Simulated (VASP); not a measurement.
**VASP 6.6.1 run: RbCaH3**

INCAR

```
ENCUT = 520
LASPH = .TRUE.
IBRION = -1
PREC = Accurate
ISMEAR = -1
GGA = PE
EDIFF = 1E-7
LCHARG = .FALSE.
LWAVE = .FALSE.
NELM = 88
LREAL = .FALSE.
SGIMA = 0.02
NSW = 0
NBANDS = 19
ISIF = 2
```

KPOINTS

```
KPOINTS created by Atomic Simulation Environment
0
Gamma
6 6 6
0 0 0
```

POSCAR

```
Rb Ca H
 1.0000000000000000
     4.5165193057000002    0.0000000000000000    0.0000000000000000
     0.0000000000000000    4.4388351737000002    0.0000000000000000
     0.0000000000000000    0.0000000000000000    4.5165193057000002
 Rb  Ca  H
   1   1   3
Cartesian
  0.0000000000000000  0.0000000000000000  0.0000000000000000
  2.2582596528500001  2.2194175868500001  2.2582596528500001
  0.0000000000000000  2.2194175868500001  2.2582596528500001
  2.2582596528500001  0.0000000000000000  2.2582596528500001
  2.2582596528500001  2.2194175868500001  0.0000000000000000
```

The recommended PBE PAW datasets give the neutral cell 22 valence electrons.

Command

```
mpirun -np 1 vasp_std
```

OSZICAR

```
N       E                     dE             d eps       ncg     rms          rms(c)
DAV:   1     0.141262582523E+03    0.14126E+03   -0.10372E+04  1520   0.104E+03
DAV:   2    -0.725241090815E+01   -0.14851E+03   -0.14528E+03  1764   0.256E+02
DAV:   3    -0.162624433063E+02   -0.90100E+01   -0.89796E+01  2747   0.545E+01
DAV:   4    -0.164944436058E+02   -0.23200E+00   -0.23177E+00  2036   0.735E+00
DAV:   5    -0.165019303310E+02   -0.74867E-02   -0.74860E-02  2317   0.877E-01    0.691E+00
DAV:   6    -0.152867045790E+02    0.12152E+01   -0.10329E+00  1671   0.385E+00    0.368E+00
DAV:   7    -0.149078072303E+02    0.37890E+00   -0.13881E+00  1826   0.427E+00    0.124E+00
DAV:   8    -0.149237427547E+02   -0.15936E-01   -0.12423E-01  2017   0.175E+00    0.324E-01
DAV:   9    -0.149200661724E+02    0.36766E-02   -0.87088E-03  1879   0.451E-01    0.899E-02
DAV:  10    -0.149200340888E+02    0.32084E-04   -0.23243E-03  2096   0.263E-01    0.434E-02
DAV:  11    -0.149200392380E+02   -0.51492E-05   -0.15244E-04  2029   0.619E-02    0.265E-02
DAV:  12    -0.149200557650E+02   -0.16527E-04   -0.81570E-05  2360   0.648E-02    0.238E-02
DAV:  13    -0.149200515264E+02    0.42386E-05   -0.10121E-05  2156   0.225E-02    0.733E-03
DAV:  14    -0.149200504320E+02    0.10944E-05   -0.12032E-06  2371   0.842E-03    0.871E-04
DAV:  15    -0.149200502161E+02    0.21591E-06   -0.18092E-07  1667   0.261E-03    0.115E-03
DAV:  16    -0.149200503948E+02   -0.17876E-06   -0.31584E-08   970   0.154E-03    0.129E-04
DAV:  17    -0.149200503869E+02    0.79172E-08   -0.54864E-09   919   0.472E-04
   1 F= -.14920050E+02 E0= -.14919853E+02  d E =-.394078E-03
```

From OUTCAR

```
k-points           NKPTS =     40   k-points in BZ     NKDIM =     40   number of bands    NBANDS=     19

   NELECT =      22.0000    total number of electrons

   dimension x,y,z NGX =    36 NGY =   36 NGZ =   36
   dimension x,y,z NGXF=    72 NGYF=   72 NGZF=   72

  energy-cutoff  :      520.00
  volume of cell :       90.55
      direct lattice vectors                 reciprocal lattice vectors
     4.516519306  0.000000000  0.000000000     0.221409438  0.000000000  0.000000000
     0.000000000  4.438835174  0.000000000     0.000000000  0.225284328  0.000000000
     0.000000000  0.000000000  4.516519306     0.000000000  0.000000000  0.221409438

 k-points in reciprocal lattice and weights: KPOINTS created by Atomic Simulation Env
   0.00000000  0.00000000  0.00000000       0.005
   0.16666667  0.00000000  0.00000000       0.019
   0.33333333  0.00000000  0.00000000       0.019
   0.50000000  0.00000000  0.00000000       0.009
   0.00000000  0.16666667  0.00000000       0.009
   0.16666667  0.16666667  0.00000000       0.037
   0.33333333  0.16666667  0.00000000       0.037
   0.50000000  0.16666667  0.00000000       0.019
   ...

 E-fermi :   0.7816

 k-point     1 :       0.0000    0.0000    0.0000
  band No.  band energies     occupation
      1     -39.5353      2.00000
      2     -26.3873      2.00000
      3     -20.5616      2.00000
      4     -20.5616      2.00000
      5     -20.5502      2.00000
      6     -10.4479      2.00000
      7     -10.4479      2.00000
      8     -10.4353      2.00000
      9      -3.9042      2.00000
     10      -1.5635      1.99998
     11      -1.5628      1.99998
     12       5.0784      0.00000
     13       5.1512      0.00000
     14       5.1512      0.00000
     15       6.3745      0.00000
     16       6.4938      0.00000
     17       6.4938      0.00000
     18       6.5248      0.00000
     19       6.7329      0.00000

 k-point     2 :       0.1667    0.0000    0.0000
  band No.  band energies     occupation
      1     -39.5351      2.00000
      2     -26.3857      2.00000
      3     -20.5696      2.00000
      4     -20.5611      2.00000
      5     -20.5498      2.00000
      6     -10.5023      2.00000
      7     -10.4448      2.00000
      8     -10.4322      2.00000
      9      -3.6774      2.00000
     10      -1.5339      1.99998
     11      -1.5085      1.99998
     12       4.9444      0.00000
     13       5.0159      0.00000
     14       5.2195      0.00000
     15       5.5822      0.00000
     16       5.9169      0.00000
     17       6.1586      0.00000
     18       6.3681      0.00000
     19       6.9506      0.00000

 k-point     3 :       0.3333    0.0000    0.0000
  band No.  band energies     occupation
      1     -39.5346      2.00000
      2     -26.3826      2.00000
      3     -20.5855      2.00000
      4     -20.5602      2.00000
      5     -20.5489      2.00000
      6     -10.6068      2.00000
      7     -10.4386      2.00000
      8     -10.4260      2.00000
      9      -3.1062      2.00000
     10      -1.6150      1.99999
     11      -1.3932      1.99996
     12       4.7206      0.00000
     13       4.7892      0.00000
     14       4.9730      0.00000
     15       5.1533      0.00000
     16       5.3715      0.00000
     17       5.6451      0.00000
     18       5.8292      0.00000
     19       6.6511      0.00000

 ...

  Total        0.3398238      0.7879757      0.3398238      0.0000000     -0.0000000      0.0000000
  in kB        6.0129511     13.9426918      6.0129511      0.0000000     -0.0000000      0.0000000
  external PRESSURE =       8.6561980 kB  Pullay stress =       0.0000000 kB

 POSITION                                       TOTAL-FORCE (eV/Angst)
 -----------------------------------------------------------------------------------
      0.00000      0.00000      0.00000         0.000000      0.000000      0.000000
      2.25826      2.21942      2.25826         0.000000      0.000000      0.000000
      0.00000      2.21942      2.25826         0.000000      0.000000      0.000000
      2.25826      0.00000      2.25826         0.000000      0.000000      0.000000
      2.25826      2.21942      0.00000         0.000000      0.000000      0.000000
 -----------------------------------------------------------------------------------
    total drift:                                0.000000      0.000000      0.000000

  FREE ENERGIE OF THE ION-ELECTRON SYSTEM (eV)
  ---------------------------------------------------
  free  energy   TOTEN  =       -14.9200503869 eV

  energy  without entropy=      -14.9196563088  energy(sigma->0) =      -14.91985335
```

It converged. Results: gap between bands v and c on the k mesh 3.24 eV; least direct gap on the k mesh 3.24 eV; pressure 0.9 GPa. Band v is the last that the valence electrons fill when counted band by band, and c is the next.

One setting is odd (misspelt tag), but here it hardly changes the result.

On sound settings PBE gives a gap of 3.24 eV on its mesh and a pressure of 0.9 GPa for the intended cell. This run's energy (σ→0) differs from it by 0 meV an atom.

The run took about 83 s on one core of a shared host (Intel Xeon Platinum 8488C) and held 0.25 GiB at most.
